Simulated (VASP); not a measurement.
# BaNi2As2: how numerical settings change the zone-centre modes, part 3 of 3

How far do the zone-centre frequencies of BaNi2As2 depend on the numerical settings? The starting structure is a computed structure from the Materials Project.

VASP 6.6.1.

Results so far: reference Eu (2) 257.1 cm⁻¹; a 5×5×5 mesh Eu (2) 257.8 cm⁻¹.

### Step 4. Modes with a cutoff of 270 eV

Level of this step: LDA, spin-polarised from a ferromagnetic start; plane waves and PAW (Ba_sv, As, Ni) (VASP).

Against step 2 the input has ENCUT = 270.

The input, INCAR:

```
SYSTEM = BaNi2As2
PREC = Accurate
ENCUT = 270
EDIFF = 1E-08
NELM = 100
ISMEAR = 1
SIGMA = 0.15
LREAL = .FALSE.
ALGO = Normal
GGA = CA
NBANDS = 30
ISPIN = 2
MAGMOM = 0 0 0 1 1
LASPH = .TRUE.
LMAXMIX = 4
LORBIT = 11
LWAVE = .FALSE.
LCHARG = .FALSE.
KPAR = 8
IBRION = 6
NFREE = 2
POTIM = 0.015
NSW = 1
ISIF = 2
```

The input, POSCAR:

```
BaNi2As2
1.0
    0.0000000000     -4.0363989350      0.0000000000
   -4.0363989350      0.0000000000      0.0000000000
    2.0181994676     -2.0181994676     -5.8017160990
Ba As Ni
1 2 2
Direct
    0.0000000000      0.0000000000      0.0000000000
    0.6533457572      0.3466542428      0.6933084854
    0.3466542428      0.6533457572      0.3066915146
    0.2500000000      0.2500000000      0.5000000000
    0.7500000000      0.7500000000      0.5000000000
```

The input, KPOINTS:

```
Automatic mesh
0
Gamma
10 10 10
0 0 0
```

PAW data sets: Ba_sv, As and Ni (LDA family, release 64).

Command:

```bash
$ mpirun -np 8 vasp_std
```

Output:

```text
[... set-up lines as in an earlier step ...]
 entering main loop
       N       E                     dE             d eps       ncg     rms          rms(c)
DAV:   1     0.195056670974E+03    0.19506E+03   -0.11554E+04 12240   0.818E+02
DAV:   2    -0.188270963104E+02   -0.21388E+03   -0.20399E+03 13172   0.231E+02
DAV:   3    -0.324133891806E+02   -0.13586E+02   -0.13332E+02 14972   0.667E+01
DAV:   4    -0.327697671570E+02   -0.35638E+00   -0.35519E+00 17006   0.105E+01
[...]
DAV:  17    -0.297494546229E+02    0.46122E-07   -0.41774E-07 18696   0.720E-03    0.932E-04
DAV:  18    -0.297494546372E+02   -0.14339E-07   -0.11162E-07 17496   0.196E-03    0.592E-04
DAV:  19    -0.297494546384E+02   -0.11505E-08   -0.49328E-09  7320   0.445E-04
   1 F= -.29749455E+02 E0= -.29749261E+02  d E =-.581485E-03  mag=    -0.0000
[... from here on, the cycles between the ionic steps are left out ...]
   2 F= -.29749061E+02 E0= -.29748868E+02  d E =-.580900E-03  mag=    -0.0000
   3 F= -.29749061E+02 E0= -.29748868E+02  d E =-.580827E-03  mag=     0.0000
   4 F= -.29748965E+02 E0= -.29748772E+02  d E =-.579209E-03  mag=     0.0000
   5 F= -.29748966E+02 E0= -.29748772E+02  d E =-.579259E-03  mag=     0.0000
   6 F= -.29748387E+02 E0= -.29748197E+02  d E =-.570187E-03  mag=     0.0000
   7 F= -.29748385E+02 E0= -.29748195E+02  d E =-.570126E-03  mag=     0.0000
   8 F= -.29748543E+02 E0= -.29748398E+02  d E =-.433505E-03  mag=     0.0000
   9 F= -.29748495E+02 E0= -.29748264E+02  d E =-.695532E-03  mag=     0.0000
  10 F= -.29748646E+02 E0= -.29748451E+02  d E =-.583761E-03  mag=    -0.0000
  11 F= -.29748649E+02 E0= -.29748454E+02  d E =-.583827E-03  mag=     0.0000
  12 F= -.29748665E+02 E0= -.29748477E+02  d E =-.565584E-03  mag=    -0.0000
  13 F= -.29748665E+02 E0= -.29748477E+02  d E =-.565710E-03  mag=     0.0000
 Finite differences progress:
  Degree of freedom:   6/  6
  Displacement:        2/  2
  Total:              12/ 12
```

It took 6.1 min on 8 MPI ranks of Intel Xeon Platinum 8488C (Sapphire Rapids), shared host; peak memory 6.8 GiB; 48 min of CPU time.

OUTCAR, selected parts (step 4):

```text
  Total       -0.5429425     -0.3646174     -0.4763818      0.0000000     -0.0000000      0.0000000
  in kB       -9.2027961     -6.1802121     -8.0746020      0.0000000     -0.0000000      0.0000000
  external PRESSURE =      -7.8192034 kB  Pullay stress =       0.0000000 kB

 POSITION                                       TOTAL-FORCE (eV/Angst)
 -----------------------------------------------------------------------------------
      0.00000      0.00000      0.00000         0.000000     -0.000000     -0.019609
     -0.00000     -4.03640     -4.02238         0.000000     -0.000000     -0.043373
     -2.01820     -2.01820     -1.77934         0.000000     -0.000000     -0.045406
      0.00000     -2.01820     -2.91586        -0.000000      0.000000      0.104591
     -2.01820     -4.03640     -2.90086        -0.000000      0.000000      0.003797
 -----------------------------------------------------------------------------------
    total drift:                                0.000058     -0.000066      0.001988

  FREE ENERGIE OF THE ION-ELECTRON SYSTEM (eV)
  ---------------------------------------------------
  free  energy   TOTEN  =       -29.7486653270 eV

  energy  without entropy=      -29.7480996171  energy(sigma->0) =      -29.74847676

 magnetization (x)
# of ion       s       p       d       tot
------------------------------------------
    1       -0.000  -0.000   0.000  -0.000
    2        0.000  -0.000  -0.000  -0.000
    3        0.000  -0.000  -0.000  -0.000
    4       -0.000   0.000  -0.000  -0.000
    5       -0.000   0.000  -0.000  -0.000
--------------------------------------------------
tot         -0.000  -0.000  -0.000  -0.000

[... 1 part as in an earlier step ...]

[... 2 further parts left out ...]
[key lines of the parts left out:]
E-fermi :   5.9807
```

With a cutoff of 270 eV the modes are at the top Eu (2) 257.3, Eg (2) 254.2 cm⁻¹, at the bottom Eu (1) 101.4, Eg (1) 26.3 cm⁻¹, with 4 more of the listed ones between; the largest shift is +5.4 cm⁻¹, in Eg (1), from the reference.

### Step 5. Modes with a 12×12×12 mesh

Against step 2 the input has a 12×12×12 mesh.

INCAR: that of step 4 with these lines changed.

```diff
@@ -2,3 +2,3 @@
 PREC = Accurate
-ENCUT = 270
+ENCUT = 450
 EDIFF = 1E-08
```

POSCAR is that of step 4.

The input, KPOINTS:

```
Automatic mesh
0
Gamma
12 12 12
0 0 0
```

Command:

```bash
$ mpirun -np 8 vasp_std
```

Output:

```text
[... set-up lines as in an earlier step ...]
 entering main loop
       N       E                     dE             d eps       ncg     rms          rms(c)
DAV:   1     0.271678863226E+03    0.27168E+03   -0.16066E+04 19560   0.125E+03
DAV:   2    -0.861007955439E+01   -0.28029E+03   -0.26651E+03 20178   0.295E+02
DAV:   3    -0.319714956422E+02   -0.23361E+02   -0.22690E+02 23926   0.984E+01
DAV:   4    -0.327541312257E+02   -0.78264E+00   -0.77775E+00 26708   0.163E+01
[...]
DAV:  17    -0.297445849234E+02    0.83778E-07   -0.42731E-07 30300   0.802E-03    0.115E-03
DAV:  18    -0.297445849284E+02   -0.50841E-08   -0.13383E-07 29496   0.255E-03    0.593E-04
DAV:  19    -0.297445849296E+02   -0.11655E-08   -0.75970E-09 12794   0.524E-04
   1 F= -.29744585E+02 E0= -.29744911E+02  d E =0.978409E-03  mag=    -0.0000
[... from here on, the cycles between the ionic steps are left out ...]
   2 F= -.29744191E+02 E0= -.29744517E+02  d E =0.977542E-03  mag=    -0.0000
   3 F= -.29744191E+02 E0= -.29744517E+02  d E =0.977563E-03  mag=     0.0000
   4 F= -.29744101E+02 E0= -.29744427E+02  d E =0.979556E-03  mag=    -0.0000
   5 F= -.29744101E+02 E0= -.29744427E+02  d E =0.979548E-03  mag=    -0.0000
   6 F= -.29743512E+02 E0= -.29743838E+02  d E =0.977512E-03  mag=    -0.0000
   7 F= -.29743511E+02 E0= -.29743837E+02  d E =0.977526E-03  mag=     0.0000
   8 F= -.29743503E+02 E0= -.29743817E+02  d E =0.942989E-03  mag=     0.0000
   9 F= -.29743756E+02 E0= -.29744084E+02  d E =0.982863E-03  mag=    -0.0000
  10 F= -.29743799E+02 E0= -.29744127E+02  d E =0.985721E-03  mag=     0.0000
  11 F= -.29743801E+02 E0= -.29744129E+02  d E =0.985707E-03  mag=    -0.0000
  12 F= -.29743803E+02 E0= -.29744127E+02  d E =0.974609E-03  mag=     0.0000
  13 F= -.29743803E+02 E0= -.29744127E+02  d E =0.974615E-03  mag=     0.0000
 Finite differences progress:
  Degree of freedom:   6/  6
  Displacement:        2/  2
  Total:              12/ 12
```

Elapsed: 27 min, on 8 MPI ranks; peak memory 20 GiB; 3.6 h of CPU time.

From OUTCAR (step 5):

```text
  Total       -0.0733608      0.1068185     -0.0147452     -0.0000000     -0.0000000      0.0000000
  in kB       -1.2434546      1.8105578     -0.2499293     -0.0000000     -0.0000000      0.0000000
  external PRESSURE =       0.1057246 kB  Pullay stress =       0.0000000 kB

 POSITION                                       TOTAL-FORCE (eV/Angst)
 -----------------------------------------------------------------------------------
      0.00000      0.00000      0.00000         0.000000     -0.000000     -0.019355
     -0.00000     -4.03640     -4.02238         0.000000     -0.000000     -0.053120
     -2.01820     -2.01820     -1.77934         0.000000     -0.000000     -0.035128
      0.00000     -2.01820     -2.91586        -0.000000      0.000000      0.104259
     -2.01820     -4.03640     -2.90086        -0.000000      0.000000      0.003344
 -----------------------------------------------------------------------------------
    total drift:                                0.000022     -0.000019      0.000211

  FREE ENERGIE OF THE ION-ELECTRON SYSTEM (eV)
  ---------------------------------------------------
  free  energy   TOTEN  =       -29.7438026279 eV

  energy  without entropy=      -29.7447772427  energy(sigma->0) =      -29.74412750

 magnetization (x)
# of ion       s       p       d       tot
------------------------------------------
    1        0.000  -0.000  -0.000  -0.000
    2        0.000   0.000   0.000   0.000
    3        0.000   0.000   0.000   0.000
    4        0.000   0.000   0.000   0.000
    5        0.000   0.000   0.000   0.000
--------------------------------------------------
tot          0.000   0.000   0.000   0.000

[... 1 part as in an earlier step ...]

[... 2 further parts left out ...]
[key lines of the parts left out:]
E-fermi :   5.9843
```

With a 12×12×12 mesh the modes are at the top Eu (2) 256.9, Eg (2) 252.7 cm⁻¹, at the bottom Eu (1) 101.1, Eg (1) 21.9 cm⁻¹, with 4 more of the listed ones between; the largest shift is +3.3 cm⁻¹, in A1g, from the reference.

### Step 6. Modes with a smearing width of 0.06 eV

Against step 2 the input has SIGMA = 0.06.

INCAR: that of step 5 with these lines changed.

```diff
@@ -6,3 +6,3 @@
 ISMEAR = 1
-SIGMA = 0.15
+SIGMA = 0.06
 LREAL = .FALSE.
```

POSCAR is that of step 5.

The input, KPOINTS:

```
Automatic mesh
0
Gamma
10 10 10
0 0 0
```

Command:

```bash
$ mpirun -np 8 vasp_std
```

Output:

```text
[... set-up lines as in an earlier step ...]
 entering main loop
       N       E                     dE             d eps       ncg     rms          rms(c)
DAV:   1     0.271051635239E+03    0.27105E+03   -0.16040E+04 12240   0.125E+03
DAV:   2    -0.889516398168E+01   -0.27995E+03   -0.26621E+03 12672   0.295E+02
DAV:   3    -0.319833330210E+02   -0.23088E+02   -0.22449E+02 14826   0.980E+01
DAV:   4    -0.327551239786E+02   -0.77179E+00   -0.76706E+00 16776   0.161E+01
[...]
DAV:  17    -0.297449083055E+02    0.12841E-06   -0.54173E-07 18420   0.941E-03    0.119E-03
DAV:  18    -0.297449083161E+02   -0.10627E-07   -0.15633E-07 17890   0.243E-03    0.577E-04
DAV:  19    -0.297449083163E+02   -0.22419E-09   -0.70802E-09  7820   0.564E-04
   1 F= -.29744908E+02 E0= -.29744878E+02  d E =-.911315E-04  mag=    -0.0000
[... from here on, the cycles between the ionic steps are left out ...]
   2 F= -.29744513E+02 E0= -.29744482E+02  d E =-.923201E-04  mag=    -0.0000
   3 F= -.29744513E+02 E0= -.29744482E+02  d E =-.923863E-04  mag=     0.0000
   4 F= -.29744419E+02 E0= -.29744388E+02  d E =-.918409E-04  mag=    -0.0000
   5 F= -.29744419E+02 E0= -.29744388E+02  d E =-.918059E-04  mag=    -0.0000
   6 F= -.29743855E+02 E0= -.29743831E+02  d E =-.732245E-04  mag=     0.0000
   7 F= -.29743854E+02 E0= -.29743830E+02  d E =-.732800E-04  mag=     0.0000
   8 F= -.29744007E+02 E0= -.29743980E+02  d E =-.816776E-04  mag=     0.0000
   9 F= -.29743914E+02 E0= -.29743866E+02  d E =-.145022E-03  mag=     0.0000
  10 F= -.29744109E+02 E0= -.29744078E+02  d E =-.953977E-04  mag=    -0.0000
  11 F= -.29744111E+02 E0= -.29744080E+02  d E =-.953313E-04  mag=     0.0000
  12 F= -.29744142E+02 E0= -.29744112E+02  d E =-.908369E-04  mag=    -0.0000
  13 F= -.29744142E+02 E0= -.29744112E+02  d E =-.908331E-04  mag=    -0.0000
 Finite differences progress:
  Degree of freedom:   6/  6
  Displacement:        2/  2
  Total:              12/ 12
```

It took 15 min on 8 MPI ranks; peak memory 13 GiB; 1.9 h of CPU time.

Parts of OUTCAR (step 6):

```text
  Total       -0.0886563      0.0793674      0.0033559     -0.0000000      0.0000000     -0.0000000
  in kB       -1.5027114      1.3452656      0.0568815     -0.0000000      0.0000000     -0.0000000
  external PRESSURE =      -0.0335214 kB  Pullay stress =       0.0000000 kB

 POSITION                                       TOTAL-FORCE (eV/Angst)
 -----------------------------------------------------------------------------------
      0.00000      0.00000      0.00000         0.000000     -0.000000     -0.019235
     -0.00000     -4.03640     -4.02238         0.000000     -0.000000     -0.041469
     -2.01820     -2.01820     -1.77934         0.000000     -0.000000     -0.046760
      0.00000     -2.01820     -2.91586        -0.000000      0.000000      0.102087
     -2.01820     -4.03640     -2.90086        -0.000000      0.000000      0.005378
 -----------------------------------------------------------------------------------
    total drift:                                0.000022     -0.000019      0.000199

  FREE ENERGIE OF THE ION-ELECTRON SYSTEM (eV)
  ---------------------------------------------------
  free  energy   TOTEN  =       -29.7441422566 eV

  energy  without entropy=      -29.7440514236  energy(sigma->0) =      -29.74411198

[... 3 parts as in an earlier step ...]

[... 1 further part left out ...]
[key lines of the parts left out:]
E-fermi :   5.9816
```

With a smearing width of 0.06 eV the modes are at the top Eu (2) 257.2, Eg (2) 253.2 cm⁻¹, at the bottom Eu (1) 101.4, Eg (1) -15.0 cm⁻¹, with 4 more of the listed ones between; Eg (1), real with the reference, turns imaginary. Imaginary, given as negative numbers: Eg (1).

### Step 7. The runs compared

| run | Eu (2) | Eg (2) | A2u (2) | A1g | B1g | A2u (1) | Eu (1) | Eg (1) | imaginary modes, each partner counted | core minutes |
| --- | --- | --- | --- | --- | --- | --- | --- | --- | --- | --- |
| reference | 257.1 | 253.9 | 231.1 | 189.5 | 175.1 | 113.7 | 101.2 | 20.9 | 0 | 165.0 |
| a 5×5×5 mesh | 257.8 | 254.4 | 236.4 | 189.0 | 179.5 | 114.1 | 99.9 | 39.3 | 0 | 19.3 |
| a cutoff of 270 eV | 257.3 | 254.2 | 231.7 | 189.4 | 176.5 | 113.8 | 101.4 | 26.3 | 0 | 48.9 |
| a 12×12×12 mesh | 256.9 | 252.7 | 231.2 | 192.8 | 176.6 | 113.0 | 101.1 | 21.9 | 0 | 215.0 |
| a smearing width of 0.06 eV | 257.2 | 253.2 | 231.2 | 191.2 | 172.9 | 113.7 | 101.4 | -15.0 | 2 | 117.0 |

Modes are in cm⁻¹, degenerate ones as one, matched between runs by symmetry and order. A number in brackets counts the listed modes of one symmetry from the lowest. The symmetry labels come from an automatic analysis and can be wrong where levels nearly coincide. Core minutes are wall time times ranks of the run shown, on a shared host.

### Step 8. Summary of results

```json
{"Eu (2), reference": "257.1 cm⁻¹", "Eg (1), reference": "20.9 cm⁻¹", "Eu (2), a 5×5×5 mesh": "257.8 cm⁻¹", "Eg (1), a 5×5×5 mesh": "39.3 cm⁻¹", "Eu (2), a cutoff of 270 eV": "257.3 cm⁻¹", "Eg (1), a cutoff of 270 eV": "26.3 cm⁻¹", "Eu (2), a 12×12×12 mesh": "256.9 cm⁻¹", "Eg (1), a 12×12×12 mesh": "21.9 cm⁻¹", "Eu (2), a smearing width of 0.06 eV": "257.2 cm⁻¹", "Eg (1), a smearing width of 0.06 eV": "-15.0 cm⁻¹"}
```

What this shows: The largest change comes with a smearing width of 0.06 eV: Eg (1) turns imaginary. On finer settings the modes change by up to +3.3 cm⁻¹ in A1g with a 12×12×12 mesh. These runs have no gap; if the crystal is a semiconductor, they miss the splitting of its polar modes and hang more on mesh and smearing. Imaginary modes appear with a smearing width of 0.06 eV but not with reference, a 5×5×5 mesh, a cutoff of 270 eV and a 12×12×12 mesh, so they hang on the settings and say nothing certain on the cell. Other changes move the modes by more: +18.4 cm⁻¹ in Eg (1) with a 5×5×5 mesh, +5.4 cm⁻¹ in Eg (1) with a cutoff of 270 eV and Eg (1) turns imaginary with a smearing width of 0.06 eV. Further runs on this material are not shown.

[Lines on the potential files, build, host, timing and source positions are cut from VASP's logs without a mark.]

[Logs are printed without paths, hosts, clocks, repeated set-up lines and the standing remarks that a program may print on its own settings, such as how far it seeks lower states.]

[Hosts, paths, dates, database ids (printed as entryN), source tags and the programs' standing remarks are cut or masked in the printed files.]
